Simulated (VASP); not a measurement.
# CsPbBr3: phonons from a supercell, part 4 of 6

Aim: the phonon dispersion and thermal properties of CsPbBr3. The start is a cell from a database of measured crystal structures.

VASP 6.6.1; LDA; plane waves and PAW (Pb, Cs_sv, Br).

So far. Step 3 (Relax the host again, on a new basis): The run ended after 3 ionic steps, 0.005 eV below its first step, once forces and stress met EDIFFG = -0.02. Step 4 (Tight relaxation): The run ended after 3 ionic steps, 0.001 eV below its first step, once forces and stress met EDIFFG = -0.002.

**6. Force constants in the supercell**

System of this step: CsPbBr3. It takes space group Pm-3m (No. 221, cubic). Conventional cell: a = 5.761 Å, b = 5.761 Å, c = 5.761 Å, α = 90.00°, β = 90.00°, γ = 90.00°. Pb has 6 Br at 2.88 Å nearest. Cs has 12 Br at 4.07 Å nearest. Nearest to Br lie 2 Pb at 2.88 Å and 4 Cs at 4.07 Å. Farther neighbours and most contacts between anions are not listed.

Each independent atom is moved by 0.015 Å both ways; the forces give the force constants out to half the supercell.

The input, INCAR:

```
SYSTEM = CsPbBr3
PREC = Accurate
ENCUT = 350
EDIFF = 1E-07
NELM = 120
ISMEAR = 0
SIGMA = 0.05
LREAL = Auto
ALGO = Fast
GGA = CA
NBANDS = 164
LWAVE = .FALSE.
LCHARG = .FALSE.
KPAR = 4
LASPH = .TRUE.
IBRION = 6
NSW = 1
NFREE = 2
POTIM = 0.015
ISIF = 0
ADDGRID = .TRUE.
```

The input, POSCAR:

```
CsPbBr3
1.0
   11.5212827080      0.0000000000      0.0000000000
    0.0000000000     11.5212827080      0.0000000000
    0.0000000000      0.0000000000     11.5212827080
Pb Cs Br
8 8 24
Direct
    0.2500000000      0.2500000000      0.2500000000
    0.2500000000      0.2500000000      0.7500000000
    0.2500000000      0.7500000000      0.2500000000
    0.2500000000      0.7500000000      0.7500000000
    0.7500000000      0.2500000000      0.2500000000
    0.7500000000      0.2500000000      0.7500000000
    0.7500000000      0.7500000000      0.2500000000
    0.7500000000      0.7500000000      0.7500000000
    0.0000000000      0.0000000000      0.0000000000
    0.0000000000      0.0000000000      0.5000000000
    0.0000000000      0.5000000000      0.0000000000
    0.0000000000      0.5000000000      0.5000000000
    0.5000000000      0.0000000000      0.0000000000
    0.5000000000      0.0000000000      0.5000000000
    0.5000000000      0.5000000000      0.0000000000
    0.5000000000      0.5000000000      0.5000000000
    0.2500000000      0.2500000000      0.0000000000
    0.2500000000      0.2500000000      0.5000000000
    0.2500000000      0.7500000000      0.0000000000
    0.2500000000      0.7500000000      0.5000000000
    0.7500000000      0.2500000000      0.0000000000
    0.7500000000      0.2500000000      0.5000000000
    0.7500000000      0.7500000000      0.0000000000
    0.7500000000      0.7500000000      0.5000000000
    0.2500000000      0.0000000000      0.2500000000
    0.2500000000      0.0000000000      0.7500000000
    0.2500000000      0.5000000000      0.2500000000
    0.2500000000      0.5000000000      0.7500000000
    0.7500000000      0.0000000000      0.2500000000
    0.7500000000      0.0000000000      0.7500000000
    0.7500000000      0.5000000000      0.2500000000
    0.7500000000      0.5000000000      0.7500000000
    0.0000000000      0.2500000000      0.2500000000
    0.0000000000      0.2500000000      0.7500000000
    0.0000000000      0.7500000000      0.2500000000
    0.0000000000      0.7500000000      0.7500000000
    0.5000000000      0.2500000000      0.2500000000
    0.5000000000      0.2500000000      0.7500000000
    0.5000000000      0.7500000000      0.2500000000
    0.5000000000      0.7500000000      0.7500000000
```

The input, KPOINTS:

```
Automatic mesh
0
Gamma
2 2 2
0 0 0
```

PAW data sets: Pb, Cs_sv and Br (LDA family, release 64).

The run is started by

```bash
$ mpirun -np 4 vasp_std
```

Log:

```text
[banner, memory and clock lines left out]
running    4 mpi-ranks, on    1 nodes
 distrk:  each k-point on    1 cores,    4 groups
 distr:  one band on    1 cores,    1 groups

 POSCAR found type information on POSCAR PbCsBr
 POSCAR found :  3 types and      40 ions
 LDA part: xc-table for (Slater(with rela. corr.)+CA(PZ))
 , standard interpolation
 POSCAR, INCAR and KPOINTS ok, starting setup
 FFT: planning ... GRIDC
 FFT: planning ... GRID_SOFT
 FFT: planning ... GRID
 WAVECAR not read
 entering main loop
       N       E                     dE             d eps       ncg     rms          rms(c)
DAV:   1     0.169320162613E+04    0.16932E+04   -0.85359E+04  1312   0.997E+02
DAV:   2     0.529897951294E+02   -0.16402E+04   -0.16012E+04  1696   0.207E+02
DAV:   3    -0.142674972573E+03   -0.19566E+03   -0.19435E+03  1552   0.816E+01
DAV:   4    -0.146918989378E+03   -0.42440E+01   -0.42285E+01  1512   0.137E+01
DAV:   5    -0.147024030025E+03   -0.10504E+00   -0.10492E+00  1596   0.199E+00    0.358E+01
RMM:   6    -0.143464298074E+03    0.35597E+01   -0.58620E+00  1312   0.311E+00    0.220E+01
RMM:   7    -0.143332123429E+03    0.13217E+00   -0.93849E+00  1318   0.359E+00    0.525E+00
RMM:   8    -0.143081457632E+03    0.25067E+00   -0.78827E-01  1312   0.147E+00    0.398E+00
RMM:   9    -0.143023543410E+03    0.57914E-01   -0.40264E-01  1312   0.943E-01    0.481E-01
RMM:  10    -0.143026323051E+03   -0.27796E-02   -0.26682E-02  1333   0.304E-01    0.338E-01
RMM:  11    -0.143026936399E+03   -0.61335E-03   -0.71857E-03  1375   0.104E-01    0.216E-01
RMM:  12    -0.143027086672E+03   -0.15027E-03   -0.13180E-03  1328   0.555E-02    0.146E-01
RMM:  13    -0.143027095670E+03   -0.89973E-05   -0.51773E-04  1316   0.275E-02    0.478E-02
RMM:  14    -0.143027128960E+03   -0.33291E-04   -0.19522E-04  1331   0.195E-02    0.843E-02
RMM:  15    -0.143027099040E+03    0.29920E-04   -0.12939E-04  1314   0.163E-02    0.746E-03
RMM:  16    -0.143027100742E+03   -0.17018E-05   -0.17212E-05  1323   0.656E-03    0.352E-03
RMM:  17    -0.143027101009E+03   -0.26648E-06   -0.34021E-06  1233   0.231E-03    0.382E-03
RMM:  18    -0.143027100900E+03    0.10856E-06   -0.26805E-07   857   0.857E-04    0.346E-03
RMM:  19    -0.143027100772E+03    0.12797E-06   -0.12057E-06  1152   0.149E-03    0.309E-03
RMM:  20    -0.143027100775E+03   -0.27248E-08   -0.13071E-07   771   0.647E-04
   1 F= -.14302710E+03 E0= -.14302710E+03  d E =-.498028E-18
 Found     4 degrees of freedom:
 Finite differences POTIM= 0.01500 DOF=   4
 bond charge predicted
       N       E                     dE             d eps       ncg     rms          rms(c)
DAV:   1    -0.143026557459E+03    0.54331E-03   -0.31870E-02  2092   0.261E-01    0.151E-01
RMM:   2    -0.143026557087E+03    0.37270E-06   -0.14626E-03  1949   0.418E-02    0.909E-02
RMM:   3    -0.143026538169E+03    0.18917E-04   -0.32034E-04  1976   0.187E-02    0.479E-02
RMM:   4    -0.143026533309E+03    0.48605E-05   -0.62788E-05  2004   0.963E-03    0.859E-03
RMM:   5    -0.143026533783E+03   -0.47399E-06   -0.96239E-06  1879   0.413E-03    0.493E-03
RMM:   6    -0.143026533711E+03    0.72487E-07   -0.24882E-06  1758   0.224E-03    0.150E-03
RMM:   7    -0.143026533728E+03   -0.17091E-07   -0.49928E-07  1410   0.984E-04
   2 F= -.14302653E+03 E0= -.14302653E+03  d E =-.531302E-16
[...]
3 F= -.14302653E+03 E0= -.14302653E+03  d E =-.159793E-15
[...]
4 F= -.14302708E+03 E0= -.14302708E+03  d E =-.303412E-15
[...]
5 F= -.14302708E+03 E0= -.14302708E+03  d E =-.587556E-15
[...]
6 F= -.14302710E+03 E0= -.14302710E+03  d E =-.928109E-15
[...]
7 F= -.14302710E+03 E0= -.14302710E+03  d E =-.150870E-14
[...]
8 F= -.14302642E+03 E0= -.14302642E+03  d E =-.227958E-14
 Finite differences progress:
  Degree of freedom:   4/  4
  Displacement:        1/  2
  Total:               7/  8
 bond charge predicted
       N       E                     dE             d eps       ncg     rms          rms(c)
DAV:   1    -0.143022753531E+03    0.36695E-02   -0.10431E+00  2032   0.126E+00    0.612E-01
RMM:   2    -0.143026111843E+03   -0.33583E-02   -0.36999E-02  1944   0.238E-01    0.158E-01
RMM:   3    -0.143026420149E+03   -0.30831E-03   -0.43147E-03  1957   0.859E-02    0.981E-02
RMM:   4    -0.143026418390E+03    0.17587E-05   -0.76056E-04  1980   0.335E-02    0.437E-02
RMM:   5    -0.143026423255E+03   -0.48649E-05   -0.10686E-04  2019   0.134E-02    0.204E-02
RMM:   6    -0.143026422787E+03    0.46828E-06   -0.21516E-05  1892   0.637E-03    0.387E-03
RMM:   7    -0.143026423009E+03   -0.22237E-06   -0.42482E-06  1934   0.280E-03    0.198E-03
RMM:   8    -0.143026422947E+03    0.61622E-07   -0.13239E-06  1566   0.160E-03    0.925E-04
RMM:   9    -0.143026422939E+03    0.81764E-08   -0.21997E-07  1181   0.711E-04
   9 F= -.14302642E+03 E0= -.14302642E+03  d E =-.246612E-14
 Finite differences progress:
  Degree of freedom:   4/  4
  Displacement:        2/  2
  Total:               8/  8
```

Elapsed: 40 min, on 4 MPI ranks of AMD EPYC 7R43, shared host; peak memory 7 GiB.

Parts of OUTCAR (step 6):

```text
   k-points           NKPTS =      4   k-points in BZ     NKDIM =      4   number of bands    NBANDS=    164

   ENCUT  =  350.0 eV  25.72 Ry    5.07 a.u.  17.57 17.57 17.57*2*pi/ulx,y,z

   NELECT =     272.0000    total number of electrons

 E-fermi :   1.7609

 k-point     1 :       0.0000    0.0000    0.0000
  band No.  band energies     occupation
    ...
    132      -0.1641      2.00000
    133       0.6749      2.00000
    134       0.6789      2.00000
    135       0.6830      2.00000
    136       1.4964      2.00000
    137       2.5887      0.00000
    138       2.5887      0.00000
    139       2.5888      0.00000
    140       3.2294      0.00000
    141       3.2294      0.00000
    ...

 POSITION                                       TOTAL-FORCE (eV/Angst)
 -----------------------------------------------------------------------------------
      2.88032      2.88032      2.88032         0.000000      0.000000     -0.021018
      2.88032      2.88032      8.64096         0.000000      0.000000     -0.024053
      2.88032      8.64096      2.88032         0.000000      0.000000     -0.000060
      2.88032      8.64096      8.64096         0.000000      0.000000     -0.000081
      8.64096      2.88032      2.88032         0.000000      0.000000     -0.000060
      8.64096      2.88032      8.64096         0.000000      0.000000     -0.000081
      8.64096      8.64096      2.88032         0.000000      0.000000     -0.000008
      8.64096      8.64096      8.64096         0.000000      0.000000     -0.000024
      0.00000      0.00000      0.00000        -0.000023     -0.000023     -0.001393
      0.00000      0.00000      5.76064         0.000006      0.000006      0.001025
      0.00000      5.76064      0.00000        -0.000023      0.000023     -0.001393
      0.00000      5.76064      5.76064         0.000006     -0.000006      0.001025
      5.76064      0.00000      0.00000         0.000023     -0.000023     -0.001393
      5.76064      0.00000      5.76064        -0.000006      0.000006      0.001025
      5.76064      5.76064      0.00000         0.000023      0.000023     -0.001393
      5.76064      5.76064      5.76064        -0.000006     -0.000006      0.001025
      2.88032      2.88032     -0.01500         0.000000      0.000000      0.090235
      2.88032      2.88032      5.76064         0.000000      0.000000     -0.039542
      2.88032      8.64096      0.00000         0.000000      0.000000      0.001003
      2.88032      8.64096      5.76064         0.000000      0.000000     -0.001208
      8.64096      2.88032      0.00000         0.000000      0.000000      0.001003
      8.64096      2.88032      5.76064         0.000000      0.000000     -0.001208
      8.64096      8.64096      0.00000         0.000000      0.000000      0.000295
      8.64096      8.64096      5.76064         0.000000      0.000000     -0.000389
[...]
-----------------------------------------------------------------------------------
    total drift:                                0.000002     -0.000000      0.000029

  FREE ENERGIE OF THE ION-ELECTRON SYSTEM (eV)
  ---------------------------------------------------
  free  energy   TOTEN  =      -143.0264229392 eV

  energy  without entropy=     -143.0264229392  energy(sigma->0) =     -143.02642294

 Eigenvectors and eigenvalues of the dynamical matrix
 ----------------------------------------------------

   1 f  =    5.511822 THz    34.631801 2PiTHz  183.854603 cm-1    22.795055 meV
             X         Y         Z           dx          dy          dz
      2.880321  2.880321  2.880321     0.000000   -0.000000   -0.000000
      2.880321  2.880321  8.640962    -0.000000   -0.000000    0.000000
      2.880321  8.640962  2.880321    -0.000000   -0.000000   -0.000000
      2.880321  8.640962  8.640962    -0.000000   -0.000000    0.000000
      8.640962  2.880321  2.880321     0.000000   -0.000000   -0.000000
[...]
X         Y         Z           dx          dy          dz
      2.880321  2.880321  2.880321    -0.000000    0.000000   -0.000000
      2.880321  2.880321  8.640962     0.000000    0.000000    0.000000
      2.880321  8.640962  2.880321    -0.000000    0.000000    0.000000
      2.880321  8.640962  8.640962     0.000000    0.000000   -0.000000
      8.640962  2.880321  2.880321     0.000000    0.000000    0.000000
      8.640962  2.880321  8.640962    -0.000000    0.000000    0.000000
      8.640962  8.640962  2.880321     0.000000    0.000000   -0.000000
      8.640962  8.640962  8.640962     0.000000    0.000000    0.000000
      0.000000  0.000000  0.000000    -0.000000   -0.000000    0.000000
      0.000000  0.000000  5.760641     0.000000   -0.000000   -0.000000
      0.000000  5.760641  0.000000     0.000000   -0.000000    0.000000
      0.000000  5.760641  5.760641    -0.000000    0.000000   -0.000000
      5.760641  0.000000  0.000000    -0.000000   -0.000000    0.000000
      5.760641  0.000000  5.760641    -0.000000   -0.000000   -0.000000
      5.760641  5.760641  0.000000    -0.000000   -0.000000    0.000000
      5.760641  5.760641  5.760641    -0.000000   -0.000000   -0.000000
      2.880321  2.880321  0.000000     0.000000   -0.000000   -0.168395
      2.880321  2.880321  5.760641     0.000000    0.000000    0.168395
      2.880321  8.640962  0.000000     0.000000    0.000000    0.008843
      2.880321  8.640962  5.760641    -0.000000   -0.000000   -0.008843
      8.640962  2.880321  0.000000    -0.000000   -0.000000   -0.008843
      8.640962  2.880321  5.760641    -0.000000    0.000000    0.008843
      8.640962  8.640962  0.000000    -0.000000    0.000000    0.168395
      8.640962  8.640962  5.760641    -0.000000   -0.000000   -0.168395
[...]
5.760641  8.640962  2.880321    -0.139957    0.000000    0.000000
      5.760641  8.640962  8.640962    -0.299509   -0.000000   -0.000000

   3 f  =    5.402213 THz    33.943108 2PiTHz  180.198445 cm-1    22.341750 meV
             X         Y         Z           dx          dy          dz
      2.880321  2.880321  2.880321     0.000000   -0.000000    0.000000
      2.880321  2.880321  8.640962     0.000000   -0.000000   -0.000000
      2.880321  8.640962  2.880321    -0.000000   -0.000000    0.000000
      2.880321  8.640962  8.640962     0.000000    0.000000   -0.000000
      8.640962  2.880321  2.880321     0.000000   -0.000000    0.000000
      8.640962  2.880321  8.640962    -0.000000    0.000000   -0.000000
      8.640962  8.640962  2.880321     0.000000   -0.000000   -0.000000
      8.640962  8.640962  8.640962     0.000000    0.000000    0.000000
      0.000000  0.000000  0.000000    -0.000000   -0.000000   -0.000000
      0.000000  0.000000  5.760641    -0.000000   -0.000000    0.000000
      0.000000  5.760641  0.000000    -0.000000   -0.000000   -0.000000
      0.000000  5.760641  5.760641    -0.000000   -0.000000   -0.000000
      5.760641  0.000000  0.000000     0.000000   -0.000000   -0.000000
      5.760641  0.000000  5.760641     0.000000   -0.000000    0.000000
      5.760641  5.760641  0.000000     0.000000   -0.000000   -0.000000
      5.760641  5.760641  5.760641    -0.000000   -0.000000    0.000000
      2.880321  2.880321  0.000000    -0.000000    0.000000   -0.301683
      2.880321  2.880321  5.760641    -0.000000   -0.000000    0.301683
      2.880321  8.640962  0.000000    -0.000000   -0.000000   -0.089953
      2.880321  8.640962  5.760641    -0.000000    0.000000    0.089953
      8.640962  2.880321  0.000000     0.000000    0.000000    0.089953
      8.640962  2.880321  5.760641    -0.000000    0.000000   -0.089953
      8.640962  8.640962  0.000000     0.000000    0.000000    0.301683
      8.640962  8.640962  5.760641    -0.000000   -0.000000   -0.301683
[...]
5.760641  8.640962  2.880321    -0.000000    0.000134   -0.000008
      5.760641  8.640962  8.640962    -0.000000   -0.000134    0.000008

 ELASTIC MODULI CONTR FROM IONIC RELAXATION (kBar)
 Direction    XX          YY          ZZ          XY          YZ          ZX
 --------------------------------------------------------------------------------
 XX           0.0000      0.0000      0.0000      0.0000      0.0000      0.0000
 YY           0.0000      0.0000      0.0000      0.0000      0.0000      0.0000
 ZZ           0.0000      0.0000      0.0000      0.0000      0.0000      0.0000
 XY           0.0000      0.0000      0.0000      0.0000      0.0000      0.0000
 YZ           0.0000      0.0000      0.0000      0.0000      0.0000      0.0000
 ZX           0.0000      0.0000      0.0000      0.0000      0.0000      0.0000
 --------------------------------------------------------------------------------

[... 1 part as in an earlier step ...]

[... 13 further parts left out ...]
```

The last energy, forces, stress and levels in OUTCAR belong to the last displaced cell, not to the cell of POSCAR.

Numbers from this step:

| Item | Value |
| --- | --- |
| electrons | 272 |
| lowest frequency | -42.54 cm⁻¹ |
| highest frequency | 183.9 cm⁻¹ |
| dynamically stable | no |

With the long-range dipole term. The phonon branches at the labelled points (cm⁻¹):

```csv
point,branch 1,branch 2,branch 3,branch 4,branch 12,branch 13,branch 14,branch 15
Γ,-31,-31,-30,-30,23,123,123,177
0.53 of the way,-29,-29,-26,-26,76,123,123,176
X,-28,-28,-22,-22,102,123,123,175
0.53 of the way,-38,-28,-27,-21,101,123,147,177
M,-42,-30,-30,-13,102,123,162,180
0.53 of the way,-35,-29,-25,-24,70,123,137,174
Γ,-31,-31,-30,-30,23,123,123,177
0.53 of the way,-36,-36,-35,-18,78,142,142,173
R,-43,-43,-43,-19,102,161,161,184
0.53 of the way,-37,-36,-33,-18,102,139,146,177
X,-28,-28,-22,-22,102,123,123,175
jump to M,-42,-30,-30,-13,102,123,162,180
0.47 of the way,-42,-37,-37,-18,102,142,161,181
R,-43,-43,-43,-19,102,161,161,184
```

The phonon density of states has structure finer than the step of the table below, so its rows give means over 10 cm⁻¹, whole bins alone (the curve runs from -68.9 to 210 cm⁻¹). Peaks (cm⁻¹: height): -30.2: 0.239, -18.2: 0.217, 28.5: 0.194, 83.2: 0.0674, 100.5: 0.0806, 124.5: 0.0894, 176.6: 0.116.

Phonon density of states against frequency; means over each step:

frequency (cm⁻¹), phonon density of states (states/cm⁻¹/cell) and a bar:
```
      -60      0.000 
      -50      0.003 
      -40      0.101 ###############
      -30      0.206 ##############################
      -20      0.179 ##########################
      -10      0.042 ######
        0      0.014 ##
       10      0.059 #########
       20      0.088 #############
       30      0.171 #########################
       40      0.106 ###############
       50      0.033 #####
       60      0.021 ###
       70      0.029 ####
       80      0.039 ######
       90      0.039 ######
      100      0.068 ##########
      110      0.004 #
      120      0.036 #####
      130      0.066 ##########
      140      0.040 ######
      150      0.034 #####
      160      0.023 ###
      170      0.037 #####
      180      0.063 #########
      190      0.001 
      200      0.000
```

(Continued in part 5 of 6.)

[Lines on the potential files, build, host, timing and source positions are cut from VASP's logs without a mark.]

[Logs are printed without paths, hosts, clocks, repeated set-up lines and the standing remarks that a program may print on its own settings, such as how far it seeks lower states.]

[Hosts, paths, dates, database ids (printed as entryN), source tags and the programs' standing remarks are cut or masked in the printed files.]

[Runs that stopped without an error message from VASP are left out.]
